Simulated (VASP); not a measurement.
# ZnCo3 (Fm-3m) in VASP: notebook

Runs on ZnCo3. Level: PBEsol. Tasks: single point.

Everything below comes from runs of VASP 6.6.1. Logs are shortened: lines on timing, memory, paths and dates and some standing lists are left out, and cuts for length are marked.

## (1) The cell of the first run

It takes space group Fm-3m (No. 225, cubic). Conventional cell: a = 5.281 Å, b = 5.281 Å, c = 5.281 Å, α = 90.00°, β = 90.00°, γ = 90.00°. Zn (site symmetry m-3m) has 14 Co at 2.29 to 2.64 Å within 3.0 Å. Co (site symmetry -43m) has 4 Zn at 2.29 Å and 10 Co at 2.29 to 2.64 Å within 3.0 Å. Co (site symmetry m-3m) has 8 Co at 2.29 Å and 6 Zn at 2.64 Å within 3.0 Å.

## (2) Single point, PBEsol

INCAR reads:

```
SYSTEM = ZnCo3
PREC = Accurate ; ENCUT = 520
EDIFF = 1E-6 ; ISMEAR = 0
SIGMA = 0.1 ; LREAL = .False.
LASPH = .True. ; NELM = 60
ALGO = Fast ; ISIF = 2
LWAVE = .False. ; LCHARG = .False.
GGA = PS ; NBANDS = 28
```

KPOINTS reads:

```
Automatic mesh
0
Gamma
  12 12 12
  0 0 0
```

POSCAR reads:

```
ZnCo3
1.0
    0.0000000000      2.6407196404      2.6407196404
    2.6407196404      0.0000000000      2.6407196404
    2.6407196404      2.6407196404      0.0000000000
Zn Co
1 3
Direct
    0.0000000000      0.0000000000      0.0000000000
    0.2500000000      0.2500000000      0.2500000000
    0.7500000000      0.7500000000      0.7500000000
    0.5000000000      0.5000000000      0.5000000000
```

Potentials or basis: VASP PAW PBE potentials, release 64 (Zn, Co).

On the command line:

```bash
cat potpaw_PBE.64/Zn/POTCAR potpaw_PBE.64/Co/POTCAR > POTCAR
mpirun -np 1 vasp_std > vasp.out
```

OUTCAR:

```text
SYSTEM = ZnCo3
   PREC = Accurate
   ENCUT = 520
   EDIFF = 1E-6
   ISMEAR = 0
   LREAL = .False.
   LASPH = .True.
   NELM = 60
   ISIF = 2
   GGA = PS

 ion  position               nearest neighbor table
   1  0.000  0.000  0.000-   3 2.29   3 2.29   3 2.29   2 2.29   2 2.29   2 2.29   3 2.29   2 2.29
                             4 2.64   4 2.64   4 2.64   4 2.64   4 2.64   4 2.64
   2  0.250  0.250  0.250-   1 2.29   1 2.29   1 2.29   4 2.29   4 2.29   4 2.29   4 2.29   1 2.29
                             3 2.64   3 2.64   3 2.64   3 2.64   3 2.64   3 2.64
   3  0.750  0.750  0.750-   4 2.29   4 2.29   4 2.29   1 2.29   1 2.29   1 2.29   4 2.29   1 2.29
                             2 2.64   2 2.64   2 2.64   2 2.64   2 2.64   2 2.64
   4  0.500  0.500  0.500-   2 2.29   2 2.29   2 2.29   3 2.29   3 2.29   3 2.29   3 2.29   2 2.29
                             1 2.64   1 2.64   1 2.64   1 2.64   1 2.64   1 2.64

  LATTYP: Found a face centered cubic cell.
 ALAT       =     5.2814392808

  Lattice vectors:

 A1 = (   0.0000000000,   2.6407196404,   2.6407196404)
 A2 = (   2.6407196404,   0.0000000000,   2.6407196404)
 A3 = (   2.6407196404,   2.6407196404,   0.0000000000)

Analysis of symmetry for initial positions (statically):
=====================================================================
 Subroutine PRICEL returns:
 Original cell was already a primitive cell.

 Routine SETGRP: Setting up the symmetry group for a
 face centered cubic supercell.

 Subroutine GETGRP returns: Found 48 space group operations
 (whereof 48 operations were pure point group operations)
 out of a pool of 48 trial point group operations.

The static configuration has the point symmetry O_h .

Analysis of symmetry for dynamics (positions and initial velocities):
=====================================================================
 Subroutine PRICEL returns:
 Original cell was already a primitive cell.

 Routine SETGRP: Setting up the symmetry group for a
 face centered cubic supercell.

 Subroutine GETGRP returns: Found 48 space group operations
 (whereof 48 operations were pure point group operations)
 out of a pool of 48 trial point group operations.

The dynamic configuration has the point symmetry O_h .

 Subroutine INISYM returns: Found 48 space group operations
 (whereof 48 operations are pure point group operations),
 and found     1 'primitive' translations

----------------------------------------------------------------------------------------

                                     Primitive cell

  volume of cell :      36.8296

[... 96 lines left out ...]
   IBRION =     -1    ionic relax: 0-MD 1-quasi-New 2-CG
   NFREE  =      0    steps in history (QN), initial steepest desc. (CG)
   ISIF   =      2    stress and relaxation
   ISYM   =      2    0-nonsym 1-usesym 2-fastsym
   POTIM  = 0.5000    time-step for ionic-motion
   TEBEG  =    0.0;   TEEND  =   0.0 temperature during run
   PSTRESS=    0.0 pullay stress
   NELECT =      39.0000    total number of electrons
   NUPDOWN=      -1.0000    fix difference up-down
   EMIN   =  10.00;   EMAX   =-10.00  energy-range for DOS
   EFERMI =   0.00;   METHOD = LEGACY
   ISMEAR =     0;   SIGMA  =   0.10  broadening in eV -4-tet -1-fermi 0-gaus
   EFERMI_NEDOS =   21; number of points for ismear=-14 and -15
   IALGO  =     68    algorithm
   IMIX   =      4    mixing-type and parameters
     AMIX     =   0.40;   BMIX     =  1.00
     AMIX_MAG =   1.60;   BMIX_MAG =  1.00
  volume/ion in A,a.u.               =       9.21        62.13
  Fermi-wavevector in a.u.,A,eV,Ry     =   1.668645  3.153283 37.883758  2.784378
  Thomas-Fermi vector in A             =   2.754457
   LORBIT       =      0    0 simple, 1 ext, 2 COOP (PROOUT), +10 PAW based schemes
   GGA     = PS    functional components
   LHFCALC =     F    Hartree Fock is set to
   AEXX    =    0.0000 exact exchange contribution
   IVDW    =     0    specifies the selected vdW correction
   LEPSILON=     F    determine dielectric tensor
   LRPA    =     F    only Hartree local field effects (RPA)
 non-spin polarized calculation
 RMM-DIIS sequential band-by-band and
 Gauss-broadening in eV      SIGMA  =   0.10
  energy-cutoff  :      520.00
  volume of cell :       36.83
 maximum number of plane-waves:      1004
   NGX = 13   NGY = 13   NGZ = 13

 number of electron      39.0000032 magnetization

 Free energy of the ion-electron system (eV)
  ---------------------------------------------------
  ext. energy  EPLUGINS =         0.00000000
  ---------------------------------------------------
  free energy    TOTEN  =       -23.09230933 eV

  energy without entropy =      -23.03515338  energy(sigma->0) =      -23.06373135

 E-fermi :  10.9066     XC(G=0): -14.5883

 val. band max:       10.9030626259   @ k =  -0.4167   0.3333   0.1667
 cond. band min:      10.9087014559   @ k =   0.4167   0.2500   0.0000
 fundamental gap:      0.0056388300
 Fermi energy:        10.9066316406

 k-point     1 :       0.0000    0.0000    0.0000
  band No.  band energies     occupation
      1      -0.0576      2.00000
      2       3.0280      2.00000
      3       3.0280      2.00000
      4       3.2222      2.00000
      5       3.2222      2.00000
      6       3.2222      2.00000
[... 733 lines left out ...]
     27      21.9331      0.00000
     28      24.1602      0.00000

 [... further k-points ...]

------------------------ aborting loop because EDIFF is reached ----------------------------------------

  FORCE on cell =-STRESS in cart. coord.  units (eV):
  Direction    XX          YY          ZZ          XY          YZ          ZX
  --------------------------------------------------------------------------------------
  -------------------------------------------------------------------------------------
  Total       10.9715050     10.9715050     10.9715050      0.0000000     -0.0000000      0.0000000
  in kB      477.2873317    477.2873317    477.2873317      0.0000000     -0.0000000      0.0000000
  external PRESSURE =     477.2873317 kB  Pullay stress =       0.0000000 kB

 VOLUME and BASIS-vectors are now :
 -----------------------------------------------------------------------------
  energy-cutoff  :      520.00
  volume of cell :       36.83
      direct lattice vectors                 reciprocal lattice vectors
     0.000000000  2.640719640  2.640719640    -0.189342326  0.189342326  0.189342326
     2.640719640  0.000000000  2.640719640     0.189342326 -0.189342326  0.189342326
     2.640719640  2.640719640  0.000000000     0.189342326  0.189342326 -0.189342326

 POSITION                                       TOTAL-FORCE (eV/Angst)
 -----------------------------------------------------------------------------------
      0.00000      0.00000      0.00000        -0.000000     -0.000000      0.000000
      1.32036      1.32036      1.32036        -0.000000     -0.000000     -0.000000
      3.96108      3.96108      3.96108         0.000000      0.000000      0.000000
      2.64072      2.64072      2.64072        -0.000000     -0.000000     -0.000000
 -----------------------------------------------------------------------------------
    total drift:                                0.000000      0.000000      0.000000

  FREE ENERGIE OF THE ION-ELECTRON SYSTEM (eV)
  ---------------------------------------------------
  free  energy   TOTEN  =       -23.0923093292 eV

  energy  without entropy=      -23.0351533801  energy(sigma->0) =      -23.06373135
```

OSZICAR:

```text
N       E                     dE             d eps       ncg     rms          rms(c)
DAV:   1     0.254668380008E+03    0.25467E+03   -0.17708E+04  4224   0.211E+03
DAV:   2    -0.983952996214E+01   -0.26451E+03   -0.25263E+03  4032   0.372E+02
DAV:   3    -0.265817233360E+02   -0.16742E+02   -0.16337E+02  4276   0.121E+02
DAV:   4    -0.268360341807E+02   -0.25431E+00   -0.25409E+00  4528   0.154E+01
DAV:   5    -0.268459902300E+02   -0.99560E-02   -0.99555E-02  5900   0.243E+00    0.248E+01
RMM:   6    -0.265463017600E+02    0.29969E+00   -0.22600E+01  4358   0.521E+01    0.227E+01
RMM:   7    -0.281813644269E+02   -0.16351E+01   -0.96123E+00  4221   0.293E+01    0.233E+01
RMM:   8    -0.233782919105E+02    0.48031E+01   -0.31263E+00  4267   0.179E+01    0.716E+00
RMM:   9    -0.231118420881E+02    0.26645E+00   -0.26151E-01  4414   0.497E+00    0.202E+00
RMM:  10    -0.231003111974E+02    0.11531E-01   -0.33997E-02  4687   0.182E+00    0.151E+00
RMM:  11    -0.230974871280E+02    0.28241E-02   -0.21483E-02  4725   0.115E+00    0.109E+00
RMM:  12    -0.230924359207E+02    0.50512E-02   -0.57340E-03  4980   0.680E-01    0.203E-01
RMM:  13    -0.230922913955E+02    0.14453E-03   -0.11573E-03  5435   0.224E-01    0.498E-02
RMM:  14    -0.230923056805E+02   -0.14285E-04   -0.21899E-04  5562   0.911E-02    0.452E-02
RMM:  15    -0.230923112926E+02   -0.56122E-05   -0.46436E-05  5144   0.614E-02    0.247E-02
RMM:  16    -0.230923086912E+02    0.26014E-05   -0.20050E-05  5198   0.365E-02    0.817E-03
RMM:  17    -0.230923093292E+02   -0.63796E-06   -0.76003E-06  4080   0.149E-02
   1 F= -.23092309E+02 E0= -.23063731E+02  d E =-.571559E-01
```

stdout:

```text
POSCAR found type information on POSCAR ZnCo
 POSCAR found :  2 types and       4 ions
 scaLAPACK will be used
 -----------------------------------------------------------------------------
|                                                                             |
|                                                                             |
|     You enforced a specific xc type in the INCAR file but a different       |
|     I HOPE YOU KNOW WHAT YOU ARE DOING!                                     |
|                                                                             |
 -----------------------------------------------------------------------------

 LDA part: xc-table for (Slater+PW92), standard interpolation
 POSCAR, INCAR and KPOINTS ok, starting setup
 FFT: planning ... GRIDC
 FFT: planning ... GRID_SOFT
 FFT: planning ... GRID
 WAVECAR not read
 entering main loop
```

Run time: 2.9 min. Hardware: 1 thread of Oxide Virtual Turin-like, shared host; peak memory 0.16 GiB.

What came out:

```yaml
Free_energy: -23.0923 eV
Pressure: 47.7 GPa
Band_gap_on_the_k_mesh: zero (an odd number of electrons rules out a gap without spin polarisation)
```

Caveat: the cell stands under pressure; the PAW data sets were made with another functional, which shifts forces and pressure a little; the run has no spin polarisation. Spin polarisation is off, so any magnetic state and its effect on volume and gap are missing.

## (3) Single point, PBEsol

This run uses another cell than the first one, of 9.90 Å³/atom.

INCAR reads:

```
  PREC = Accurate
  ENCUT = 520
  EDIFF = 1E-6
  ISMEAR = 0
  SIGMA = 0.1
  LREAL = F
  LASPH = T
  NELM = 100
  ALGO = Fast
  ISIF = 2
  LWAVE = F
  LCHARG = T
  GGA = PS
  LELF = T
  LVHAR = T
  NBANDS = 28
```

KPOINTS reads:

```
Automatic mesh
0
Gamma
  12 12 12
```

POSCAR reads:

```
ZnCo3
1.0
    0.0000000000      2.7051526907      2.7051526907
    2.7051526907      0.0000000000      2.7051526907
    2.7051526907      2.7051526907      0.0000000000
Zn Co
1 3
Direct
    0.0000000000      0.0000000000      0.0000000000
    0.2500000000      0.2500000000      0.2500000000
    0.7500000000      0.7500000000      0.7500000000
    0.5000000000      0.5000000000      0.5000000000
```

Potentials or basis: VASP PAW PBE potentials, release 64 (Zn, Co).

On the command line:

```bash
cat potpaw_PBE.64/Zn/POTCAR potpaw_PBE.64/Co/POTCAR > POTCAR
mpirun -np 1 vasp_std > vasp.out
```

Wall time 2.8 min (1 thread of Oxide Virtual Turin-like, shared host); peak memory 0.17 GiB.

It converged, with:

- Free energy: -23.6655 eV
- Pressure: 20.5 GPa
- Band gap on the k mesh: zero (an odd number of electrons rules out a gap without spin polarisation)

Levels at points of the mesh, in eV from the Fermi level:
```
           k point  band 17  band 18  band 19  band 20  band 21  band 22
(0.00, 0.00, 0.00)    -0.04    -0.04    -0.04     0.03     0.03     8.01
(0.50, 0.00, 0.00)    -0.87    -0.24    -0.24    -0.02    -0.02     0.46
(0.50, 0.50, 0.00)    -0.56    -0.56    -0.38    -0.01     0.10     0.39
```

Caveat: the cell stands under pressure; the PAW data sets were made with another functional, which shifts forces and pressure a little; the run has no spin polarisation. Spin polarisation is off, so any magnetic state and its effect on volume and gap are missing.

## (4) Single point, PBEsol

This run uses another cell than the first one, of 10.59 Å³/atom.

INCAR reads:

```
SYSTEM = ZnCo3
PREC = Accurate
ENCUT = 520
EDIFF = 1E-6
ISMEAR = 0
SIGMA = 0.1
LREAL = .False.
LASPH = .True.
NELM = 80
ALGO = Normal
ISIF = 2
LWAVE = .False.
LCHARG = .False.
GGA = PS
NBANDS = 28
```

KPOINTS reads:

```
regular mesh
0
Gamma
  12 12 12
  0 0 0
```

POSCAR reads:

```
ZnCo3
1.0
    0.0000000000      2.7666543801      2.7666543801
    2.7666543801      0.0000000000      2.7666543801
    2.7666543801      2.7666543801      0.0000000000
Zn Co
1 3
Direct
    0.0000000000      0.0000000000      0.0000000000
    0.2500000000      0.2500000000      0.2500000000
    0.7500000000      0.7500000000      0.7500000000
    0.5000000000      0.5000000000      0.5000000000
```

On the command line:

```bash
cat potpaw_PBE.64/Zn/POTCAR potpaw_PBE.64/Co/POTCAR > POTCAR
mpirun -np 1 vasp_std > vasp.out
```

Wall time 2.8 min (1 thread of Oxide Virtual Turin-like, shared host); peak memory 0.18 GiB.

It converged, with:

- Free energy: -23.8491 eV
- Pressure: 1.9 GPa
- Band gap on the k mesh: zero (an odd number of electrons rules out a gap without spin polarisation)

Levels at points of the mesh, in eV from the Fermi level:
| k point | band 16 | band 17 | band 18 | band 19 | band 20 | band 21 | band 22 | band 23 | band 24 | band 25 |
| --- | --- | --- | --- | --- | --- | --- | --- | --- | --- | --- |
| (0.00, 0.00, 0.00) | -0.12 | -0.04 | -0.04 | -0.04 | 0.03 | 0.03 | 7.62 | 7.62 | 7.62 | 7.77 |
| (0.50, 0.00, 0.00) | -1.07 | -0.82 | -0.22 | -0.22 | -0.01 | -0.01 | 0.42 | 6.29 | 6.29 | 6.36 |
| (0.50, 0.50, 0.00) | -0.55 | -0.46 | -0.46 | -0.35 | -0.01 | 0.08 | 0.35 | 0.35 | 0.73 | 6.18 |

Caveat: the PAW data sets were made with another functional, which shifts forces and pressure a little; the run has no spin polarisation. Spin polarisation is off, so any magnetic state and its effect on volume and gap are missing.

## (5) Single point, PBEsol

This run uses another cell than the first one, of 11.05 Å³/atom.

INCAR reads:

```
SYSTEM = ZnCo3
ALGO = Normal
EDIFF = 1E-6
ENCUT = 520
GGA = PS
ISIF = 2
ISMEAR = 0
LASPH = .TRUE.
LCHARG = .FALSE.
LREAL = .FALSE.
LWAVE = .FALSE.
NBANDS = 28
NELM = 80
PREC = Accurate
SIGMA = 0.1
```

KPOINTS reads:

```
k-points
0
G
  12 12 12
  0 0 0
```

POSCAR reads:

```
ZnCo3
1.0
    0.0000000000      2.8061833547      2.8061833547
    2.8061833547      0.0000000000      2.8061833547
    2.8061833547      2.8061833547      0.0000000000
Zn Co
1 3
Direct
    0.0000000000      0.0000000000      0.0000000000
    0.2500000000      0.2500000000      0.2500000000
    0.7500000000      0.7500000000      0.7500000000
    0.5000000000      0.5000000000      0.5000000000
```

On the command line:

```bash
cat potpaw_PBE.64/Zn/POTCAR potpaw_PBE.64/Co/POTCAR > POTCAR
mpirun -np 1 vasp_std > vasp.out
```

Run time: 3.2 min. Hardware: 1 thread of Oxide Virtual Turin-like, shared host; peak memory 0.19 GiB.

Results (log left out):

```yaml
Free_energy: -23.8172 eV
Pressure: -7.1 GPa
Band_gap_on_the_k_mesh: zero (an odd number of electrons rules out a gap without spin polarisation)
```

Levels at points of the mesh, in eV from the Fermi level:
```tsv
k point	band 17	band 18	band 19	band 20	band 21	band 22
(0.00, 0.00, 0.00)	-0.05	-0.05	-0.05	0.03	0.03	7.39
(0.50, 0.00, 0.00)	-0.78	-0.20	-0.20	-0.01	-0.01	0.40
(0.50, 0.50, 0.00)	-0.40	-0.40	-0.33	-0.01	0.07	0.32
```

Caveat: the cell stands under tension; the PAW data sets were made with another functional, which shifts forces and pressure a little; the run has no spin polarisation. Spin polarisation is off, so any magnetic state and its effect on volume and gap are missing.

## (6) Summary

| cell | gap on the mesh (eV) | pressure (GPa) |
| --- | --- | --- |
| a = 3.735 Å, angles 60.0°, 4 atoms | none | 47.7 |
| a = 3.826 Å, angles 60.0°, 4 atoms | none | 20.5 |
| a = 3.913 Å, angles 60.0°, 4 atoms | none | 1.9 |
| a = 3.969 Å, angles 60.0°, 4 atoms | none | -7.1 |

Alike in all rows: task single point; level PBEsol; potentials or basis VASP PAW PBE potentials, release 64 (Zn, Co); no spin polarisation; k mesh 12 × 12 × 12; cutoff (eV) 520; smearing gaussian 0.1 eV.

Caveats: the PAW data sets were made with another functional, which shifts forces and pressure a little; the run has no spin polarisation; the cell stands under pressure (at least some runs); the cell stands under tension (at least some runs).

Absolute energies hang on the potentials; compare differences alone.
